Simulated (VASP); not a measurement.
# Li2HfN2 (P-3m1) in VASP: further runs, part 2 of 2

VASP 6.6.1. Earlier steps stand in the parts before.

### 3 Single point, PBEsol

Input file INCAR:

```
ALGO = Normal
EDIFF = 1E-7
ENCUT = 520
GGA = PS
ISIF = 2
ISMEAR = 0
LASPH = T
LCHARG = F
LREAL = F
LWAVE = F
NBANDS = 21
NELM = 60
PREC = Accurate
SIGMA = 0.05
```

Input file KPOINTS:

```
k-points
0
Gamma
  10 10 6
```

Input file POSCAR:

```
Li2HfN2
1.0
    3.2371201614      0.0000000000      0.0000000000
   -1.6185600807      2.8034282949      0.0000000000
    0.0000000000      0.0000000000      5.4235938532
Hf Li N
1 2 2
Direct
    0.0000000000      0.0000000000      0.0000000000
    0.6666666667      0.3333333333      0.3827885700
    0.3333333333      0.6666666667      0.6172114300
    0.6666666667      0.3333333333      0.7793848600
    0.3333333333      0.6666666667      0.2206151400
```

Potentials or basis: VASP PAW PBE potentials, release 64 (Hf_pv, Li_sv, N).

On the command line:

```sh
$ cat potpaw_PBE.64/Hf_pv/POTCAR potpaw_PBE.64/Li_sv/POTCAR potpaw_PBE.64/N/POTCAR > POTCAR
$ mpirun -np 1 vasp_std > vasp.out
```

OUTCAR:

```text
EDIFF = 1E-7
   ENCUT = 520
   GGA = PS
   ISIF = 2
   ISMEAR = 0
   LASPH = T
   LREAL = F
   NELM = 60
   PREC = Accurate

 ion  position               nearest neighbor table
   1  0.000  0.000  0.000-   4 2.22   5 2.22   4 2.22   5 2.22   4 2.22   5 2.22   2 2.79   3 2.79
                             3 2.79   2 2.79   2 2.79   3 2.79
   2  0.667  0.333  0.383-   5 2.07   5 2.07   5 2.07   4 2.15   3 2.26   3 2.26   3 2.26   1 2.79
                             1 2.79   1 2.79
   3  0.333  0.667  0.617-   4 2.07   4 2.07   4 2.07   5 2.15   2 2.26   2 2.26   2 2.26   1 2.79
                             1 2.79   1 2.79
   4  0.667  0.333  0.779-   3 2.07   3 2.07   3 2.07   2 2.15   1 2.22   1 2.22   1 2.22
   5  0.333  0.667  0.221-   2 2.07   2 2.07   2 2.07   3 2.15   1 2.22   1 2.22   1 2.22

  LATTYP: Found a hexagonal cell.
 ALAT       =     3.2371201614
 C/A-ratio  =     1.6754379148

  Lattice vectors:

 A1 = (   3.2371201614,   0.0000000000,   0.0000000000)
 A2 = (  -1.6185600807,   2.8034282949,   0.0000000000)
 A3 = (   0.0000000000,   0.0000000000,   5.4235938532)

Analysis of symmetry for initial positions (statically):
=====================================================================
 Subroutine PRICEL returns:
 Original cell was already a primitive cell.

 Routine SETGRP: Setting up the symmetry group for a
 hexagonal supercell.

 Subroutine GETGRP returns: Found 12 space group operations
 (whereof 12 operations were pure point group operations)
 out of a pool of 24 trial point group operations.

The static configuration has the point symmetry D_3d.

Analysis of symmetry for dynamics (positions and initial velocities):
=====================================================================
 Subroutine PRICEL returns:
 Original cell was already a primitive cell.

 Routine SETGRP: Setting up the symmetry group for a
 hexagonal supercell.

 Subroutine GETGRP returns: Found 12 space group operations
 (whereof 12 operations were pure point group operations)
 out of a pool of 24 trial point group operations.

The dynamic configuration has the point symmetry D_3d.

 Subroutine INISYM returns: Found 12 space group operations
 (whereof 12 operations are pure point group operations),
 and found     1 'primitive' translations

----------------------------------------------------------------------------------------

                                     Primitive cell

  volume of cell :      49.2193

  direct lattice vectors                    reciprocal lattice vectors
     3.237120161  0.000000000  0.000000000     0.308916552  0.178353055  0.000000000
    -1.618560081  2.803428295  0.000000000     0.000000000  0.356706109  0.000000000
     0.000000000  0.000000000  5.423593853     0.000000000  0.000000000  0.184379588

  length of vectors
     3.237120161  3.237120161  5.423593853     0.356706109  0.356706109  0.184379588

  position of ions in fractional coordinates (direct lattice)
     0.000000000  0.000000000  0.000000000
     0.666666667  0.333333333  0.382788570
     0.333333333  0.666666667  0.617211430
[... 31 lines left out ...]

 Subroutine IBZKPT returns following result:
 ===========================================

 Found     72 irreducible k-points:

 Following reciprocal coordinates:
            Coordinates               Weight
  0.000000  0.000000  0.000000      1.000000
  0.100000  0.000000  0.000000      6.000000
  0.200000  0.000000  0.000000      6.000000
  0.300000  0.000000  0.000000      6.000000
  0.400000  0.000000  0.000000      6.000000
  0.500000  0.000000  0.000000      3.000000
[... 16 lines left out ...]
  0.000000  0.400000  0.166667      6.000000
  0.500000  0.000000  0.166667      6.000000
 [... further k-points ...]
   k-points           NKPTS =     72   k-points in BZ     NKDIM =     72   number of bands    NBANDS=     21
   number of dos      NEDOS =    301   number of ions     NIONS =      5
   total plane-waves  NPLWV =  23040
   dimension x,y,z NGX =    24 NGY =   24 NGZ =   40
   dimension x,y,z NGXF=    48 NGYF=   48 NGZF=   80
   ions per type =               1   2   2
   NGX,Y,Z   is equivalent  to a cutoff of  12.33, 12.33, 12.26 a.u.
   NGXF,Y,Z  is equivalent  to a cutoff of  24.65, 24.65, 24.52 a.u.
 SYSTEM =  unknown system
   PREC   = accura    normal or accurate (medium, high low for compatibility)
   ISTART =      0    job   : 0-new  1-cont  2-samecut
   ICHARG =      2    charge: 1-file 2-atom 10-const
   ISPIN  =      1    spin polarized calculation?
   LNONCOLLINEAR =      F non collinear calculations
   LSORBIT =      F    spin-orbit coupling
   LASPH  =      T    aspherical Exc in radial PAW
   ENCUT  =  520.0 eV  38.22 Ry    6.18 a.u.   6.02  6.02 10.08*2*pi/ulx,y,z
   NELM   =     60;   NELMIN=  2; NELMDL= -5     # of ELM steps
   EDIFF  = 0.1E-06   stopping-criterion for ELM
   LREAL  =      F    real-space projection
   EDIFFG = 0.1E-05   stopping-criterion for IOM
   NSW    =      0    number of steps for IOM
   IBRION =     -1    ionic relax: 0-MD 1-quasi-New 2-CG
   NFREE  =      0    steps in history (QN), initial steepest desc. (CG)
   ISIF   =      2    stress and relaxation
   ISYM   =      2    0-nonsym 1-usesym 2-fastsym
   POTIM  = 0.5000    time-step for ionic-motion
   TEBEG  =    0.0;   TEEND  =   0.0 temperature during run
   PSTRESS=    0.0 pullay stress
   NELECT =      26.0000    total number of electrons
   NUPDOWN=      -1.0000    fix difference up-down
   EMIN   =  10.00;   EMAX   =-10.00  energy-range for DOS
   EFERMI =   0.00;   METHOD = LEGACY
   ISMEAR =     0;   SIGMA  =   0.05  broadening in eV -4-tet -1-fermi 0-gaus
   EFERMI_NEDOS =   21; number of points for ismear=-14 and -15
   IALGO  =     38    algorithm
   IMIX   =      4    mixing-type and parameters
     AMIX     =   0.40;   BMIX     =  1.00
     AMIX_MAG =   1.60;   BMIX_MAG =  1.00
  volume/ion in A,a.u.               =       9.84        66.43
  Fermi-wavevector in a.u.,A,eV,Ry     =   1.323389  2.500842 23.828673  1.751358
  Thomas-Fermi vector in A             =   2.453000
   LORBIT       =      0    0 simple, 1 ext, 2 COOP (PROOUT), +10 PAW based schemes
   GGA     = PS    functional components
   LHFCALC =     F    Hartree Fock is set to
   AEXX    =    0.0000 exact exchange contribution
   IVDW    =     0    specifies the selected vdW correction
   LEPSILON=     F    determine dielectric tensor
   LRPA    =     F    only Hartree local field effects (RPA)
 non-spin polarized calculation
 Gauss-broadening in eV      SIGMA  =   0.05
  energy-cutoff  :      520.00
  volume of cell :       49.22
 maximum number of plane-waves:      1354
   NGX = 13   NGY = 13   NGZ = 21

 number of electron      26.0000013 magnetization

 Free energy of the ion-electron system (eV)
  ---------------------------------------------------
  ext. energy  EPLUGINS =         0.00000000
  ---------------------------------------------------
  free energy    TOTEN  =       -38.12067724 eV

  energy without entropy =      -38.12067724  energy(sigma->0) =      -38.12067724

 E-fermi :   4.5440     XC(G=0): -11.2646

 val. band max:        4.2255871746   @ k =   0.0000   0.0000   0.0000
 cond. band min:       6.0789104107   @ k =   0.5000   0.0000   0.5000
 fundamental gap:      1.8533232361
 Fermi energy:         4.5439771078

 k-point     1 :       0.0000    0.0000    0.0000
  band No.  band energies     occupation
      1     -39.5130      2.00000
      2     -39.3096      2.00000
      3     -25.5097      2.00000
      4     -25.0940      2.00000
      5     -25.0940      2.00000
      6      -9.7962      2.00000
[... 565 lines left out ...]
     20      14.2860      0.00000
     21      14.8811      0.00000

 [... further k-points ...]

------------------------ aborting loop because EDIFF is reached ----------------------------------------

  FORCE on cell =-STRESS in cart. coord.  units (eV):
  Direction    XX          YY          ZZ          XY          YZ          ZX
  --------------------------------------------------------------------------------------
  -------------------------------------------------------------------------------------
  Total       -0.6952567     -0.6952567     -0.4082729      0.0000000      0.0000000     -0.0000000
  in kB      -22.6318651    -22.6318651    -13.2900233      0.0000000      0.0000000     -0.0000000
  external PRESSURE =     -19.5179179 kB  Pullay stress =       0.0000000 kB

 VOLUME and BASIS-vectors are now :
 -----------------------------------------------------------------------------
  energy-cutoff  :      520.00
  volume of cell :       49.22
      direct lattice vectors                 reciprocal lattice vectors
     3.237120161  0.000000000  0.000000000     0.308916552  0.178353055  0.000000000
    -1.618560081  2.803428295  0.000000000     0.000000000  0.356706109  0.000000000
     0.000000000  0.000000000  5.423593853     0.000000000  0.000000000  0.184379588

 POSITION                                       TOTAL-FORCE (eV/Angst)
 -----------------------------------------------------------------------------------
      0.00000      0.00000      0.00000         0.000000      0.000000      0.000000
      1.61856      0.93448      2.07609        -0.000000     -0.000000     -0.038044
     -0.00000      1.86895      3.34750         0.000000      0.000000      0.038044
      1.61856      0.93448      4.22707         0.000000     -0.000000      0.085521
     -0.00000      1.86895      1.19653        -0.000000      0.000000     -0.085521
 -----------------------------------------------------------------------------------
    total drift:                                0.000000      0.000000     -0.000000

  FREE ENERGIE OF THE ION-ELECTRON SYSTEM (eV)
  ---------------------------------------------------
  free  energy   TOTEN  =       -38.1206772431 eV

  energy  without entropy=      -38.1206772431  energy(sigma->0) =      -38.12067724
```

OSZICAR:

```text
N       E                     dE             d eps       ncg     rms          rms(c)
DAV:   1     0.126808431269E+03    0.12681E+03   -0.13394E+04  3032   0.130E+03
DAV:   2    -0.313725232889E+02   -0.15818E+03   -0.15171E+03  3784   0.323E+02
DAV:   3    -0.436797542268E+02   -0.12307E+02   -0.12231E+02  5104   0.661E+01
DAV:   4    -0.441576612768E+02   -0.47791E+00   -0.47612E+00  4226   0.124E+01
DAV:   5    -0.441682239063E+02   -0.10563E-01   -0.10562E-01  4438   0.164E+00    0.546E+01
DAV:   6    -0.383167426558E+02    0.58515E+01   -0.28039E+01  3750   0.251E+01    0.478E+01
DAV:   7    -0.381709309209E+02    0.14581E+00   -0.15880E+00  3729   0.739E+00    0.306E+01
DAV:   8    -0.381491275608E+02    0.21803E-01   -0.30945E-01  3609   0.380E+00    0.939E+00
DAV:   9    -0.381206273606E+02    0.28500E-01   -0.85519E-02  3479   0.176E+00    0.306E+00
DAV:  10    -0.381208070953E+02   -0.17973E-03   -0.56816E-03  4350   0.459E-01    0.217E-01
DAV:  11    -0.381206574374E+02    0.14966E-03   -0.86344E-04  3525   0.171E-01    0.249E-01
DAV:  12    -0.381206771022E+02   -0.19665E-04   -0.63488E-05  4124   0.526E-02    0.180E-02
DAV:  13    -0.381206773873E+02   -0.28506E-06   -0.10104E-05  4012   0.197E-02    0.276E-02
DAV:  14    -0.381206772406E+02    0.14667E-06   -0.48160E-07  3791   0.499E-03    0.482E-03
DAV:  15    -0.381206772431E+02   -0.24977E-08   -0.92938E-08  2207   0.191E-03
   1 F= -.38120677E+02 E0= -.38120677E+02  d E =-.230726E-21
```

Run time: 62 s. Hardware: 1 thread of AMD EPYC 7R13 (Zen 3), shared host; peak memory 0.18 GiB.

Results:

```
Free energy            : -38.1207 eV
Largest force          : 0.086 eV/Å
Band gap on the k mesh : 1.85 eV, indirect (least direct gap 2.66 eV)
```

Forces on the atoms (eV/Å):
```
Hf   0.000  0.000  0.000
Li   0.000  0.000 -0.038
Li   0.000  0.000  0.038
N    0.000  0.000  0.086
N    0.000  0.000 -0.086
```

Levels at points of the mesh, in eV from the valence-band top:
```
           k point  band 10  band 11  band 12  band 13  band 14  band 15  band 16  band 17
(0.00, 0.00, 0.00)    -2.85    -0.42     0.00     0.00     3.49     3.49     3.92     4.61
(0.50, 0.00, 0.00)    -2.65    -2.53    -1.41    -1.21     2.03     5.71     6.21     6.86
(0.00, 0.00, 0.50)    -2.78    -2.08    -0.20    -0.20     3.40     3.40     4.37     6.37
(0.50, 0.00, 0.50)    -2.79    -2.71    -0.89    -0.81     1.85     4.45     5.98     6.19
```

Caveat: the cutoff is under 1.25 times the usual one of these potentials, so pressure, stress and relaxed cells hold a basis-set (Pulay) error; the PAW data sets were made with another functional, which shifts forces and pressure a little; spin-orbit coupling is left out, which moves the levels of the heavy elements. A k mesh can miss the band edges.
